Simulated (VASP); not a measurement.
# GdNi (Cmcm) in VASP: single point with LDA

Aim: the single point of GdNi with LDA.

All numbers are computed with VASP 6.6.1; they aren't measurements. Logs are shortened: lines on timing, memory, paths and dates and some standing lists are left out, and cuts for length are marked.

## Step 1: The cell of the first run

The structure is orthorhombic, space group Cmcm (No. 63). Conventional cell: a = 3.778 Å, b = 10.365 Å, c = 4.221 Å, α = 90.00°, β = 90.00°, γ = 90.00°. Within 3.8 Å of Gd (site symmetry m2m) lie 7 Ni at 2.90 to 2.99 Å and 8 Gd at 3.59 to 3.78 Å. Ni (site symmetry m2m) has 2 Ni at 2.58 Å and 7 Gd at 2.90 to 2.99 Å within 3.4 Å.

## Step 2: Single point, LDA, collinear spin, ferromagnetic start

Input file INCAR:

```
SYSTEM = GdNi
ALGO     = Normal         ! electronic algorithm
EDIFF    = 1E-6           ! SCF threshold, eV
ENCUT    = 600            ! plane-wave cutoff, eV
GGA      = CA             ! functional
GGA_COMPAT= .False.      
ISIF     = 2              ! what is computed and relaxed
ISMEAR   = -1             ! smearing method
ISPIN    = 2              ! spin polarisation
LASPH    = .True.         ! aspherical terms in the spheres
LCHARG   = .False.        ! write CHGCAR
LMAXMIX  = 6              ! l up to which the mixer works
LORBIT   = 11             ! projections on sites
LREAL    = .False.        ! projectors in reciprocal space
LWAVE    = .False.        ! write WAVECAR
MAGMOM   = 7 7 1.5 1.5    ! initial moments
NBANDS   = 40             ! bands
NELM     = 200            ! most SCF steps
PREC     = Accurate       ! precision mode
SIGMA    = 0.05           ! smearing width, eV
```

Input file KPOINTS:

```
k-points
0
Gamma
  8 8 5
  0 0 0
```

Input file POSCAR:

```
GdNi
1.0
    1.8890000000     -5.1825000000      0.0000000000
    1.8890000000      5.1825000000      0.0000000000
    0.0000000000      0.0000000000      4.2210000000
Gd Ni
2 2
Direct
    0.8600000000      0.1400000000      0.2500000000
    0.1400000000      0.8600000000      0.7500000000
    0.5720000000      0.4280000000      0.2500000000
    0.4280000000      0.5720000000      0.7500000000
```

Potentials or basis: VASP PAW PBE potentials, release 64 (Gd, Ni).

Command:

```
> cat potpaw_PBE.64/Gd/POTCAR potpaw_PBE.64/Ni/POTCAR > POTCAR
> mpirun -np 1 vasp_std > vasp.out
```

OUTCAR:

```text
SYSTEM = GdNi
   EDIFF = 1E-6
   ENCUT = 600
   GGA = CA
   ISIF = 2
   ISMEAR = -1
   ISPIN = 2
   LASPH = .True.
   LORBIT = 11
   LREAL = .False.
   NELM = 200
   PREC = Accurate

 ion  position               nearest neighbor table
   1  0.860  0.140  0.250-   3 2.90   3 2.90   4 2.92   4 2.92   4 2.92   4 2.92   3 2.99
   2  0.140  0.860  0.750-   4 2.90   4 2.90   3 2.92   3 2.92   3 2.92   3 2.92   4 2.99
   3  0.572  0.428  0.250-   4 2.58   4 2.58   1 2.90   1 2.90   2 2.92   2 2.92   2 2.92   2 2.92
                             1 2.99
   4  0.428  0.572  0.750-   3 2.58   3 2.58   2 2.90   2 2.90   1 2.92   1 2.92   1 2.92   1 2.92
                             2 2.99

  LATTYP: Found a base centered orthorhombic cell.
 ALAT       =     3.7780000000
 B/A-ratio  =     2.7435150873
 C/A-ratio  =     1.1172578084

  Lattice vectors:

 A1 = (   1.8890000000,  -5.1825000000,   0.0000000000)
 A2 = (   1.8890000000,   5.1825000000,   0.0000000000)
 A3 = (   0.0000000000,   0.0000000000,   4.2210000000)

Analysis of symmetry for initial positions (statically):
=====================================================================
 Subroutine PRICEL returns:
 Original cell was already a primitive cell.

 Routine SETGRP: Setting up the symmetry group for a
 base centered orthorhombic supercell.

 Subroutine GETGRP returns: Found  8 space group operations
 (whereof  4 operations were pure point group operations)
 out of a pool of  8 trial point group operations.

The static configuration has the point symmetry C_2h.
 The point group associated with its full space group is D_2h.

Analysis of symmetry for dynamics (positions and initial velocities):
=====================================================================
 Subroutine PRICEL returns:
 Original cell was already a primitive cell.

 Routine SETGRP: Setting up the symmetry group for a
 base centered orthorhombic supercell.

 Subroutine GETGRP returns: Found  8 space group operations
 (whereof  4 operations were pure point group operations)
 out of a pool of  8 trial point group operations.

The dynamic configuration has the point symmetry C_2h.
 The point group associated with its full space group is D_2h.

Analysis of structural, dynamic, and magnetic symmetry:
=====================================================================
 Subroutine PRICEL returns:
 Original cell was already a primitive cell.

 Routine SETGRP: Setting up the symmetry group for a
 base centered orthorhombic supercell.

 Subroutine GETGRP returns: Found  8 space group operations
 (whereof  4 operations were pure point group operations)
 out of a pool of  8 trial point group operations.

The overall configuration has the point symmetry C_2h.
 The point group associated with its full space group is D_2h.

 Subroutine INISYM returns: Found  8 space group operations
 (whereof  4 operations are pure point group operations),
 and found     1 'primitive' translations

----------------------------------------------------------------------------------------

                                     Primitive cell

  volume of cell :      82.6450

  direct lattice vectors                    reciprocal lattice vectors
     1.889000000 -5.182500000  0.000000000     0.264690312 -0.096478534  0.000000000
     1.889000000  5.182500000  0.000000000     0.264690312  0.096478534  0.000000000
     0.000000000  0.000000000  4.221000000     0.000000000  0.000000000  0.236910685

  length of vectors
     5.516033652  5.516033652  4.221000000     0.281725165  0.281725165  0.236910685

  position of ions in fractional coordinates (direct lattice)
     0.860000000  0.140000000  0.250000000
     0.140000000  0.860000000  0.750000000
     0.572000000  0.428000000  0.250000000
     0.428000000  0.572000000  0.750000000

  ion indices of the primitive-cell ions
   primitive index   ion index
                 1           1
                 2           2
                 3           3
                 4           4

----------------------------------------------------------------------------------------

 KPOINTS: k-points

Automatic generation of k-mesh.
 Grid dimensions read from file:
 generate k-points for:    8    8    5

 Generating k-lattice:

  Cartesian coordinates                     Fractional coordinates (reciprocal lattice)
     0.033086289 -0.012059817  0.000000000     0.125000000  0.000000000  0.000000000
     0.033086289  0.012059817  0.000000000     0.000000000  0.125000000  0.000000000
     0.000000000  0.000000000  0.047382137     0.000000000  0.000000000  0.200000000

  Length of vectors
     0.035215646  0.035215646  0.047382137

  Shift w.r.t. Gamma in fractional coordinates (k-lattice)
     0.000000000  0.000000000  0.000000000

 Subroutine IBZKPT returns following result:
 ===========================================

 Found     63 irreducible k-points:

 Following reciprocal coordinates:
            Coordinates               Weight
  0.000000  0.000000  0.000000      1.000000
  0.125000  0.000000  0.000000      4.000000
  0.250000  0.000000  0.000000      4.000000
  0.375000 -0.000000  0.000000      4.000000
  0.500000  0.000000  0.000000      2.000000
  0.125000  0.125000  0.000000      2.000000
[... 16 lines left out ...]
  0.125000  0.000000  0.200000      8.000000
  0.250000  0.000000  0.200000      8.000000
 [... further k-points ...]
   k-points           NKPTS =     63   k-points in BZ     NKDIM =     63   number of bands    NBANDS=     40
   number of dos      NEDOS =    301   number of ions     NIONS =      4
   total plane-waves  NPLWV =  82944
   dimension x,y,z NGX =    48 NGY =   48 NGZ =   36
   dimension x,y,z NGXF=    96 NGYF=   96 NGZF=   72
   ions per type =               2   2
   NGX,Y,Z   is equivalent  to a cutoff of  14.47, 14.47, 14.18 a.u.
   NGXF,Y,Z  is equivalent  to a cutoff of  28.93, 28.93, 28.36 a.u.
 SYSTEM =  GdNi
   PREC   = accura    normal or accurate (medium, high low for compatibility)
   ISTART =      0    job   : 0-new  1-cont  2-samecut
   ICHARG =      2    charge: 1-file 2-atom 10-const
   ISPIN  =      2    spin polarized calculation?
   LNONCOLLINEAR =      F non collinear calculations
   LSORBIT =      F    spin-orbit coupling
   LASPH  =      T    aspherical Exc in radial PAW
   ENCUT  =  600.0 eV  44.10 Ry    6.64 a.u.  11.02 11.02  8.43*2*pi/ulx,y,z
   NELM   =    200;   NELMIN=  2; NELMDL= -5     # of ELM steps
   EDIFF  = 0.1E-05   stopping-criterion for ELM
   LREAL  =      F    real-space projection
[... 7 lines left out ...]
   TEBEG  =    0.0;   TEEND  =   0.0 temperature during run
   PSTRESS=    0.0 pullay stress
   NELECT =      56.0000    total number of electrons
   NUPDOWN=      -1.0000    fix difference up-down
   EMIN   =  10.00;   EMAX   =-10.00  energy-range for DOS
   EFERMI =   0.00;   METHOD = LEGACY
   ISMEAR =    -1;   SIGMA  =   0.05  broadening in eV -4-tet -1-fermi 0-gaus
   EFERMI_NEDOS =   21; number of points for ismear=-14 and -15
   IALGO  =     38    algorithm
   IMIX   =      4    mixing-type and parameters
     AMIX     =   0.40;   BMIX     =  1.00
     AMIX_MAG =   1.60;   BMIX_MAG =  1.00
  volume/ion in A,a.u.               =      20.66       139.43
  Fermi-wavevector in a.u.,A,eV,Ry     =   1.437911  2.717258 28.131238  2.067588
  Thomas-Fermi vector in A             =   2.556936
   LORBIT       =     11    0 simple, 1 ext, 2 COOP (PROOUT), +10 PAW based schemes
   GGA     = CA    functional components
   LHFCALC =     F    Hartree Fock is set to
   AEXX    =    0.0000 exact exchange contribution
   IVDW    =     0    specifies the selected vdW correction
   LEPSILON=     F    determine dielectric tensor
   LRPA    =     F    only Hartree local field effects (RPA)
 spin polarized calculation
  energy-cutoff  :      600.00
  volume of cell :       82.65
 maximum number of plane-waves:      2792
 NGX is ok and might be reduce to    48
   NGX = 21   NGY = 21   NGZ = 17

 number of electron      55.9999995 magnetization      14.3115533

 Free energy of the ion-electron system (eV)
  ---------------------------------------------------
  ext. energy  EPLUGINS =         0.00000000
  ---------------------------------------------------
  free energy    TOTEN  =       -38.06081665 eV

  energy without entropy =      -38.03023448  energy(sigma->0) =      -38.04552556

 E-fermi :   4.5081     XC(G=0): -11.4336

 val. band max:        4.5041983360   @ k =  -0.2500   0.2500   0.2000
 cond. band min:       4.5136591128   @ k =   0.1250   0.0000   0.4000
 fundamental gap:      0.0094607768
 Fermi energy:         4.5081489232

 spin component 1

 k-point     1 :       0.0000    0.0000    0.0000
  band No.  band energies     occupation
      1     -39.9234      1.00000
      2     -39.8598      1.00000
      3     -17.7805      1.00000
      4     -17.6077      1.00000
      5     -17.4134      1.00000
      6     -17.3148      1.00000
[... 32 lines left out ...]
     39       6.6236      0.00000
[... 988 lines left out ...]
     39       6.0550      0.00000
     40       6.4633      0.00000

 [... further k-points ...]

 spin component 2

 k-point     1 :       0.0000    0.0000    0.0000
  band No.  band energies     occupation
      1     -37.0769      1.00000
      2     -36.9965      1.00000
      3     -15.7663      1.00000
      4     -15.5567      1.00000
      5     -15.3128      1.00000
      6     -15.1956      1.00000
[... 32 lines left out ...]
     39       7.3359      0.00000
[... 988 lines left out ...]
     39       6.7023      0.00000
     40       7.1450      0.00000

 [... further k-points ...]

------------------------ aborting loop because EDIFF is reached ----------------------------------------

  FORCE on cell =-STRESS in cart. coord.  units (eV):
  Direction    XX          YY          ZZ          XY          YZ          ZX
  --------------------------------------------------------------------------------------
  -------------------------------------------------------------------------------------
  Total       -3.6463131     -3.8360533     -3.9832153      0.0000000     -0.0000000      0.0000000
  in kB      -70.6883632    -74.3667158    -77.2196353      0.0000000     -0.0000000      0.0000000
  external PRESSURE =     -74.0915714 kB  Pullay stress =       0.0000000 kB

 VOLUME and BASIS-vectors are now :
 -----------------------------------------------------------------------------
  energy-cutoff  :      600.00
  volume of cell :       82.65
      direct lattice vectors                 reciprocal lattice vectors
     1.889000000 -5.182500000  0.000000000     0.264690312 -0.096478534  0.000000000
     1.889000000  5.182500000  0.000000000     0.264690312  0.096478534  0.000000000
     0.000000000  0.000000000  4.221000000     0.000000000  0.000000000  0.236910685

 POSITION                                       TOTAL-FORCE (eV/Angst)
 -----------------------------------------------------------------------------------
      1.88900     -3.73140      1.05525         0.000000     -0.316319     -0.000000
      1.88900      3.73140      3.16575         0.000000      0.316319      0.000000
      1.88900     -0.74628      1.05525         0.000000      0.126682     -0.000000
      1.88900      0.74628      3.16575         0.000000     -0.126682      0.000000
 -----------------------------------------------------------------------------------
    total drift:                                0.000000      0.000000      0.000000

  FREE ENERGIE OF THE ION-ELECTRON SYSTEM (eV)
  ---------------------------------------------------
  free  energy   TOTEN  =       -38.0608166452 eV

  energy  without entropy=      -38.0302344847  energy(sigma->0) =      -38.04552556

 total charge

# of ion       s       p       d       f       tot
--------------------------------------------------
    1        2.062   5.558   0.551   7.030  15.202
    2        2.062   5.558   0.551   7.030  15.202
    3        0.584   0.297   8.389   0.000   9.270
    4        0.584   0.297   8.389   0.000   9.270
--------------------------------------------------
tot          5.291  11.710  17.881  14.060  48.943

 magnetization (x)

# of ion       s       p       d       f       tot
--------------------------------------------------
    1        0.005  -0.048   0.101   6.758   6.816
    2        0.005  -0.048   0.101   6.758   6.816
    3       -0.009   0.025   0.001   0.000   0.016
    4       -0.009   0.025   0.001   0.000   0.016
--------------------------------------------------
tot         -0.009  -0.046   0.203  13.517  13.664
```

It took 13 min on 1 thread of Intel Xeon 6975P-C (Granite Rapids), shared host; peak memory 0.51 GiB.

What came out:

```
Free energy                                           : -38.0608 eV
Pressure                                              : -7.4 GPa
Largest force                                         : 0.316 eV/Å
Net moment                                            : 14.31 μB per cell
Site moments                                          : Gd +6.82; Ni +0.02 μB
Valence electrons inside the program's atomic spheres : Gd 15.20; Ni 9.27
```

Forces in eV/Å, atoms in the order of the input:
```
Gd   0.000 -0.316  0.000
Gd   0.000  0.316  0.000
Ni   0.000  0.127  0.000
Ni   0.000 -0.127  0.000
```

Stress tensor (GPa, compression positive):
```
-7.07  0.00  0.00
 0.00 -7.44  0.00
 0.00  0.00 -7.72
```

Levels at points of the mesh, in eV from the Fermi level:
Spin up:
```tsv
k point	band 33	band 34	band 35	band 36	band 37	band 38
(0.00, 0.00, 0.00)	-1.23	-1.10	0.86	1.02	1.04	1.86
(0.50, 0.00, 0.00)	-1.13	-1.12	-0.47	-0.29	0.49	0.67
(0.50, 0.50, 0.00)	-1.28	-1.20	0.36	0.85	1.04	2.01
```
Spin down:
```
           k point  band 17  band 18  band 19  band 20  band 21  band 22  band 23  band 24  band 25  band 26
(0.00, 0.00, 0.00)    -1.34    -1.27    -1.22    -1.22     0.39     0.50     0.52     0.61     0.65     0.67
(0.50, 0.00, 0.00)    -1.42    -1.18    -1.15    -1.14    -0.27     0.04     0.08     0.41     0.60     0.62
(0.50, 0.50, 0.00)    -1.43    -1.33    -1.30    -1.24     0.37     0.42     0.50     0.58     0.59     0.59
```

Caveat: the cell stands under tension; the PAW data sets were made with another functional, which shifts forces and pressure a little; spin-orbit coupling is left out, which moves the levels of the heavy elements; semilocal functionals describe open f shells poorly, which spoils levels, moments and volumes. The state reached can hang on the start; a lower one may exist.
